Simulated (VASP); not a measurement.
Input of a VASP 6.6.1 run:

Contents of INCAR:

```
AGGAC    = 0.0          
ALGO     = Normal         # electronic algorithm
EDIFF    = 1E-6           # SCF threshold, eV
EDIFFG   = -0.02          # ionic threshold
ENCUT    = 600            # plane-wave cutoff, eV
GGA      = MK             # functional
IBRION   = 2              # ionic algorithm
ISIF     = 3              # what is computed and relaxed
ISMEAR   = -1             # smearing method
LASPH    = T              # aspherical terms in the spheres
LCHARG   = F              # write CHGCAR
LREAL    = F              # projectors in reciprocal space
LUSE_VDW = T            
LWAVE    = F              # write WAVECAR
NELM     = 60             # most SCF steps
NSW      = 40             # ionic steps
PARAM1   = 0.1234       
PARAM2   = 1.0          
PREC     = Accurate       # precision mode
SIGMA    = 0.05           # smearing width, eV
```

Contents of KPOINTS:

```
k-points
0
Gamma
  8 8 8
```

Contents of POSCAR:

```
LuAs
1.0
    0.0000000000      2.8381907470      2.8381907470
    2.8381907470      0.0000000000      2.8381907470
    2.8381907470      2.8381907470      0.0000000000
Lu As
1 1
Direct
    0.5000000000      0.5000000000      0.5000000000
    0.0000000000      0.0000000000      0.0000000000
```

Potentials or basis: VASP PAW PBE potentials, release 64 (Lu, As).

Launch:

```bash
$ cat potpaw_PBE.64/Lu/POTCAR potpaw_PBE.64/As/POTCAR > POTCAR
$ mpirun -np 1 vasp_std > vasp.out
```

Task: What does it give for the space group after relaxing (to 0.05 Å)?

Result: Fm-3m (No. 225).

Task: What does it give for the relaxed cell?

Result: a = 4.001 Å, b = 4.001 Å, c = 4.001 Å, α = 60.00°, β = 60.00°, γ = 60.00°.

Task: Predict the relaxed volume.

Result: 22.64 Å³/atom.

The path:
```csv
step,energy change (eV),largest force (eV/Å),pressure (GPa),volume (Å³)
1,0.0000,0.0000,-0.74,45.73
2,-0.0007,0.0000,0.43,45.03
3,-0.0011,0.0000,0.07,45.28
```

Caveat: the PAW data sets were made with another functional, which shifts forces and pressure a little. The run has no spin-orbit coupling, so splittings on Lu are missing.

The optB86b-vdW cell relaxation behind this (2 atoms in its input) needed 1.9 min (wall time) on one MPI rank of AMD EPYC 9R45 (Zen 5). The host was shared with other jobs.
